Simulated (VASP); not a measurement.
# Li2O: X-ray absorption with a core hole, part 2 of 3

What does the core hole do to the absorption edge in Li2O? The cell has space group R-3m. The start is a cell from a database of measured crystal structures.

VASP 6.6.1, plane waves and PAW; the level of theory is named at each step.

So far: Set-up; Supercell without a hole.

**3. K edge, Wyckoff site O a, full hole**

This step: supercell core-hole method, LDA, full hole; plane waves and PAW (O, O, Li_sv) (VASP 6.6.1).

One core electron is taken from the first atom, which POSCAR lists as a species of its own, and NELECT stays that of the neutral valence shell, so the cell is charged against a background. NBANDS covers the range above the edge. The first density still holds the charge taken from the core, which is what the BRMIX lines of the log report.

INCAR reads:

```
SYSTEM = Li2O
PREC = Accurate
ENCUT = 500
EDIFF = 1E-06
NELM = 100
ISMEAR = 0
SIGMA = 0.05
LREAL = .FALSE.
ALGO = Normal
GGA = CA
NBANDS = 144
LWAVE = .FALSE.
LCHARG = .FALSE.
KPAR = 2
ICORELEVEL = 2
CLNT = 1
CLN = 1
CLL = 0
CLZ = 1
CH_LSPEC = .TRUE.
CH_NEDOS = 1500
CH_SIGMA = 0.5
NELECT = 72
```

POSCAR reads:

```
Li2O
1.0
    0.0000000000      2.0923173756      5.3133333334
   -5.4360000000     -1.0461586878     -2.6566666667
    0.0000000000     -6.2769521266      0.0000000000
O O Li
1 5 12
Direct
    0.1666666667      0.3333333333      0.5000000000
    0.3333333333      0.6666666667      0.0000000000
    0.8333333333      0.6666666667      0.5000000000
    0.0000000000      0.0000000000      0.0000000000
    0.5000000000      0.0000000000      0.5000000000
    0.6666666667      0.3333333333      0.0000000000
    0.2916666667      0.3333333333      0.8750000000
    0.4583333333      0.6666666667      0.3750000000
    0.9583333333      0.6666666667      0.8750000000
    0.1250000000      0.0000000000      0.3750000000
    0.6250000000      0.0000000000      0.8750000000
    0.7916666667      0.3333333333      0.3750000000
    0.5416666667      0.3333333333      0.6250000000
    0.7083333333      0.6666666667      0.1250000000
    0.2083333333      0.6666666667      0.6250000000
    0.3750000000      0.0000000000      0.1250000000
    0.8750000000      0.0000000000      0.6250000000
    0.0416666667      0.3333333333      0.1250000000
```

KPOINTS reads:

```
Automatic mesh
0
Gamma
3 3 3
0 0 0
```

PAW data sets: O, O and Li_sv (PBE family, release 64).

Command:

```bash
mpirun -np 8 vasp_std
```

Output:

```text
[banner, memory and clock lines left out]
running    8 mpi-ranks, on    1 nodes
 distrk:  each k-point on    4 cores,    2 groups
 distr:  one band on    1 cores,    4 groups

 POSCAR found type information on POSCAR O O Li
 POSCAR found :  3 types and      18 ions
|                                                                             |
|           W    W    AA    RRRRR   N    N  II  N    N   GGGG   !!!           |
|           W    W   A  A   R    R  NN   N  II  NN   N  G    G  !!!           |
|           W    W  A    A  R    R  N N  N  II  N N  N  G       !!!           |
|           W WW W  AAAAAA  RRRRR   N  N N  II  N  N N  G  GGG   !            |
|           WW  WW  A    A  R   R   N   NN  II  N   NN  G    G                |
|           W    W  A    A  R    R  N    N  II  N    N   GGGG   !!!           |
|                                                                             |
|     For optimal performance we recommend to set                             |
|       NCORE = 2 up to number-of-cores-per-socket                            |
|     NCORE specifies how many cores store one orbital (NPAR=cpu/NCORE).      |
|     This setting can greatly improve the performance of VASP for DFT.       |
|     The default, NCORE=1 might be grossly inefficient on modern             |
|     multi-core architectures or massively parallel machines. Do your        |
|     Unfortunately you need to use the default for GW and RPA                |
|     calculations (for HF NCORE is supported but not extensively tested      |
|     yet).                                                                   |
|                                                                             |

 [... a notice as in an earlier step ...]

 [... a notice as in an earlier step ...]

 LDA part: xc-table for (Slater(with rela. corr.)+CA(PZ))
 , standard interpolation
 POSCAR, INCAR and KPOINTS ok, starting setup
 FFT: planning ... GRIDC
 FFT: planning ... GRID_SOFT
 FFT: planning ... GRID
 WAVECAR not read
 entering main loop
       N       E                     dE             d eps       ncg     rms          rms(c)
DAV:   1     0.374220135089E+03    0.37422E+03   -0.21397E+04  2880   0.540E+02
DAV:   2    -0.195615710631E+03   -0.56984E+03   -0.52954E+03  3192   0.179E+02
DAV:   3    -0.252221818133E+03   -0.56606E+02   -0.53439E+02  5104   0.447E+01
DAV:   4    -0.257552358652E+03   -0.53305E+01   -0.52908E+01  3640   0.117E+01
DAV:   5    -0.257674465928E+03   -0.12211E+00   -0.12205E+00  3856   0.232E+00BRMIX: very serious problems
 the old and the new charge density differ
 old charge density:    73.00000 new   71.99999
BRMIX: very serious problems
 the old and the new charge density differ
 old charge density:    73.00000 new   71.99999
    0.292E+01
DAV:   6    -0.236855948145E+03    0.20819E+02   -0.18614E+01  3240   0.104E+01    0.808E+00
DAV:   7    -0.236213264289E+03    0.64268E+00   -0.19838E+00  3632   0.287E+00    0.327E+00
DAV:   8    -0.236007777854E+03    0.20549E+00   -0.19448E-01  3848   0.851E-01    0.194E+00
DAV:   9    -0.235933792057E+03    0.73986E-01   -0.12922E-01  3872   0.744E-01    0.344E-01
DAV:  10    -0.235935279043E+03   -0.14870E-02   -0.15284E-02  3880   0.228E-01    0.179E-01
DAV:  11    -0.235935117972E+03    0.16107E-03   -0.34568E-04  3760   0.692E-02    0.451E-02
DAV:  12    -0.235935126549E+03   -0.85774E-05   -0.23044E-04  3744   0.285E-02    0.236E-02
DAV:  13    -0.235935124973E+03    0.15764E-05   -0.56447E-06  3632   0.572E-03    0.104E-02
DAV:  14    -0.235935123890E+03    0.10834E-05   -0.11536E-06  3760   0.427E-03    0.212E-03
DAV:  15    -0.235935123903E+03   -0.13398E-07   -0.58807E-07  2768   0.148E-03
   1 F= -.23593512E+03 E0= -.23593512E+03  d E =-.151183E-28
 Starting Core_Hole_Spec
 Ending Core_Hole_Spec
```

The job ended after 51 s (8 MPI ranks of AMD EPYC 7R43, shared host; peak memory 1.4 GiB; 6.6 min of CPU time).

OUTCAR, selected parts (step 3):

```text
NELECT = 72

 ion  position               nearest neighbor table
   1  0.167  0.333  0.500-  12 1.99  13 1.99  10 2.20  17 2.20   7 2.20  18 2.20   8 2.20  15 2.20

 Found     10 irreducible k-points:

   k-points           NKPTS =     10   k-points in BZ     NKDIM =     10   number of bands    NBANDS=    144

 the core state eigenenergies are
   1-  1s   -570.1156
   2-  1s   -502.9848
   3-  1s   -503.3561
   4-  1s   -502.9848
   5-  1s   -503.3561
   6-  1s   -503.0952
   7-
   8-
   9-
  10-
  11-
  12-
  13-
  14-
  15-
  16-
  17-
  18-

 E-fermi :   0.8547

 k-point     1 :       0.0000    0.0000    0.0000
  band No.  band energies     occupation
    ...
     32      -0.3555      2.00000
     33      -0.1572      2.00000
     34       0.1823      2.00000
     35       0.3921      2.00000
     36       0.4691      2.00000
     37       3.6925      0.00000
     38       6.1025      0.00000
     39       6.2733      0.00000
     40       6.4437      0.00000
     41       6.7377      0.00000
    ...

 k-point     2 :       0.3333   -0.0000    0.0000
  band No.  band energies     occupation
    ...
     32      -0.2170      2.00000
     33      -0.1846      2.00000
     34      -0.1491      2.00000
     35      -0.0154      2.00000
     36       0.2272      2.00000
     37       4.4376      0.00000
     38       5.6493      0.00000
     39       5.8860      0.00000
     40       6.0703      0.00000
     41       6.3341      0.00000
    ...

  Total      -22.7417122    -22.9969615    -17.4956786      0.0000000      0.0599145      0.0000000
  in kB     -200.9733234   -203.2290159   -154.6130144      0.0000000      0.5294767      0.0000000
  external PRESSURE =    -186.2717846 kB  Pullay stress =       0.0000000 kB

 POSITION                                       TOTAL-FORCE (eV/Angst)
 -----------------------------------------------------------------------------------
     -1.81200     -3.13848      0.00000         0.000000      0.000000      0.000000
     -3.62400     -0.00000     -0.00000         0.354041      0.000000      0.000000
     -3.62400     -2.09232      2.65667         0.174976      0.000000      0.000000
      0.00000      0.00000      0.00000        -0.354041      0.000000     -0.000000
      0.00000     -2.09232      2.65667        -0.174976      0.000000      0.000000
     -1.81200      1.04616      2.65667         0.000000      0.000000      0.000000
     -1.81200     -5.23079      0.66417         0.000000     -0.972358      0.445930
     -3.62400     -2.09232      0.66417        -0.740533      0.548280      0.373464
     -3.62400     -4.18463      3.32083        -0.044610     -0.111641      0.202274
      0.00000     -2.09232      0.66417         0.740533      0.548280      0.373464
      0.00000     -4.18463      3.32083         0.044610     -0.111641      0.202274
     -1.81200     -1.04616      3.32083         0.000000      0.100171     -0.766744
     -1.81200     -3.13848      1.99250         0.000000     -0.100171      0.766744
     -3.62400     -0.00000      1.99250        -0.044610      0.111641     -0.202274
     -3.62400     -4.18463     -0.66417        -0.740533     -0.548280     -0.373464
      0.00000      0.00000      1.99250         0.044610      0.111641     -0.202274
      0.00000     -2.09232      4.64917         0.740533     -0.548280     -0.373464
     -1.81200     -1.04616     -0.66417         0.000000      0.972358     -0.445930
 -----------------------------------------------------------------------------------
    total drift:                                0.000002      0.000001      0.000001

  FREE ENERGIE OF THE ION-ELECTRON SYSTEM (eV)
  ---------------------------------------------------
  free  energy   TOTEN  =      -235.9351239030 eV

  energy  without entropy=     -235.9351239030  energy(sigma->0) =     -235.93512390

[... 7 parts as in an earlier step ...]

[... 4 further parts left out ...]
```

Numbers from this step:

```
free energy (TOTEN) : -235.9351 eV
Fermi energy        : 0.8547 eV
```

Smoothed further by a Gaussian, to a width of roughly 1 to 1.2 eV in all; heights scale with one over the cell volume; the energy axis is the program's own, and the fall at its high end is where NBANDS ends. Table of imaginary dielectric function times 10^5 by photon energy; read off at these points:

| photon energy (eV) | xx | yy | zz |
| --- | --- | --- | --- |
| 513.0 | 4.6e-5 | 0 | 0 |
| 514.0 | 0.0130 | 0.00746 | 0.0145 |
| 515.0 | 0.0759 | 0.0388 | 0.114 |
| 516.0 | 0.0112 | 0.00508 | 0.0226 |
| 517.0 | 2.0e-4 | 2.4e-4 | 2.4e-4 |
| 518.0 | 0.112 | 0.129 | 0.0701 |
| 519.0 | 4.06 | 3.52 | 1.82 |
| 520.0 | 23.0 | 22.7 | 10.7 |
| 520.6 | 32.3 | 34.5 | 19.0 |
| 521.0 | 29.8 | 30.9 | 20.9 |
| 522.0 | 12.1 | 8.61 | 9.28 |
| 523.0 | 10.8 | 11.3 | 5.45 |
| 524.0 | 29.5 | 29.8 | 16.4 |
| 524.8 | 36.7 | 38.5 | 36.0 |
| 525.0 | 36.5 | 38.6 | 43.4 |
| 525.6 | 28.7 | 29.9 | 54.3 |
| 526.0 | 20.3 | 19.7 | 45.2 |
| 527.0 | 5.55 | 5.86 | 13.3 |
| 528.0 | 1.94 | 1.95 | 2.29 |
| 529.0 | 4.30 | 4.43 | 1.70 |
| 530.0 | 5.08 | 5.01 | 6.24 |
| 531.0 | 4.07 | 4.23 | 11.3 |
| 532.0 | 5.13 | 4.76 | 5.77 |
| 533.0 | 3.68 | 4.35 | 5.93 |
| 534.0 | 13.8 | 12.7 | 13.0 |
| 534.5 | 17.0 | 13.0 | 11.5 |
| 535.0 | 14.3 | 12.0 | 9.41 |
| 536.0 | 14.4 | 18.1 | 9.90 |
| 536.8 | 17.1 | 16.3 | 9.56 |
| 537.0 | 16.5 | 14.6 | 8.77 |
| 538.0 | 7.30 | 7.35 | 11.4 |
| 539.0 | 2.32 | 4.05 | 17.9 |
| 540.0 | 3.85 | 4.01 | 14.6 |
| 541.0 | 7.52 | 7.50 | 7.74 |
| 542.0 | 9.18 | 8.38 | 3.90 |
| 543.0 | 9.06 | 9.09 | 3.83 |
| 544.0 | 8.59 | 8.26 | 4.42 |
| 545.0 | 7.73 | 5.83 | 5.13 |
| 546.0 | 5.30 | 7.05 | 5.76 |
| 547.0 | 5.32 | 5.29 | 7.87 |
| 548.0 | 7.59 | 7.93 | 10.5 |
| 549.0 | 9.39 | 10.4 | 9.19 |
| 550.0 | 10.4 | 9.85 | 7.79 |
| 550.5 | 11.1 | 10.1 | 7.54 |
| 551.0 | 10.5 | 9.38 | 8.75 |
| 552.0 | 5.80 | 5.66 | 7.34 |
| 553.0 | 1.52 | 1.21 | 0.849 |
| 554.0 | 0.0907 | 0.0365 | 0.0125 |
| 555.0 | 1.9e-4 | 4.5e-5 | 0 |

The smoothed xx curve reaches a tenth of its top at about 519 eV.

**4. K edge, Wyckoff site O a, no hole**

This step: supercell core-hole method, LDA, no hole; plane waves and PAW (O, O, Li_sv) (VASP 6.6.1).

With CLZ = 0 the final states feel no hole, which shows what the hole does. NBANDS covers the range above the edge.

Changes to INCAR since step 3:

```diff
@@ -18,3 +18,3 @@
 CLL = 0
-CLZ = 1
+CLZ = 0
 CH_LSPEC = .TRUE.
@@ -22,2 +22 @@
 CH_SIGMA = 0.5
-NELECT = 72
```

POSCAR is that of step 3.

KPOINTS is that of step 3.

Command:

```bash
mpirun -np 8 vasp_std
```

Output:

```text
[banner, memory and clock lines left out]
running    8 mpi-ranks, on    1 nodes
 distrk:  each k-point on    4 cores,    2 groups
 distr:  one band on    1 cores,    4 groups

 POSCAR found type information on POSCAR O O Li
 POSCAR found :  3 types and      18 ions
 [... a notice as in an earlier step ...]

 [... a notice as in an earlier step ...]

 [... a notice as in an earlier step ...]

 LDA part: xc-table for (Slater(with rela. corr.)+CA(PZ))
 , standard interpolation
 POSCAR, INCAR and KPOINTS ok, starting setup
 FFT: planning ... GRIDC
 FFT: planning ... GRID_SOFT
 FFT: planning ... GRID
 WAVECAR not read
 entering main loop
       N       E                     dE             d eps       ncg     rms          rms(c)
DAV:   1     0.520938636534E+03    0.52094E+03   -0.21113E+04  2880   0.540E+02
DAV:   2    -0.385930545771E+02   -0.55953E+03   -0.51770E+03  3176   0.177E+02
DAV:   3    -0.985453079364E+02   -0.59952E+02   -0.56932E+02  5176   0.445E+01
DAV:   4    -0.101948838765E+03   -0.34035E+01   -0.33723E+01  3704   0.107E+01
DAV:   5    -0.102022387466E+03   -0.73549E-01   -0.73508E-01  3920   0.176E+00    0.173E+01
DAV:   6    -0.926474406651E+02    0.93749E+01   -0.61318E+00  3304   0.785E+00    0.808E+00
DAV:   7    -0.920593397810E+02    0.58810E+00   -0.97392E-01  3672   0.205E+00    0.391E+00
DAV:   8    -0.918268365023E+02    0.23250E+00   -0.83899E-01  4120   0.178E+00    0.155E+00
DAV:   9    -0.917981359481E+02    0.28701E-01   -0.60081E-02  3472   0.545E-01    0.464E-01
DAV:  10    -0.918024115402E+02   -0.42756E-02   -0.13868E-02  3816   0.274E-01    0.554E-01
DAV:  11    -0.917977995748E+02    0.46120E-02   -0.53110E-03  3176   0.198E-01    0.722E-02
DAV:  12    -0.917978253225E+02   -0.25748E-04   -0.60224E-04  3432   0.497E-02    0.422E-02
DAV:  13    -0.917978540723E+02   -0.28750E-04   -0.18000E-05  3528   0.125E-02    0.612E-02
DAV:  14    -0.917978317349E+02    0.22337E-04   -0.10103E-05  3272   0.934E-03    0.497E-02
DAV:  15    -0.917978202135E+02    0.11521E-04   -0.46588E-06  3552   0.474E-03    0.316E-02
DAV:  16    -0.917978186228E+02    0.15907E-05   -0.63009E-06  3816   0.334E-03    0.246E-02
DAV:  17    -0.917978174636E+02    0.11592E-05   -0.13344E-07  1784   0.990E-04    0.197E-02
DAV:  18    -0.917978151498E+02    0.23138E-05   -0.18916E-06  3240   0.374E-03    0.269E-03
DAV:  19    -0.917978152506E+02   -0.10078E-06   -0.14226E-06  2880   0.163E-03
   1 F= -.91797815E+02 E0= -.91797815E+02  d E =-.128615E-17
 Starting Core_Hole_Spec
 Ending Core_Hole_Spec
```

It took 62 s on 8 MPI ranks; peak memory 1.4 GiB.

(Continued in part 3 of 3.)

[Lines on the potential files, build, host, timing and source positions are cut from VASP's logs without a mark.]

[Logs are printed without paths, hosts, clocks, repeated set-up lines and the standing remarks that a program may print on its own settings, such as how far it seeks lower states.]

[Hosts, paths, dates, database ids (printed as entryN), source tags and the programs' standing remarks are cut or masked in the printed files.]
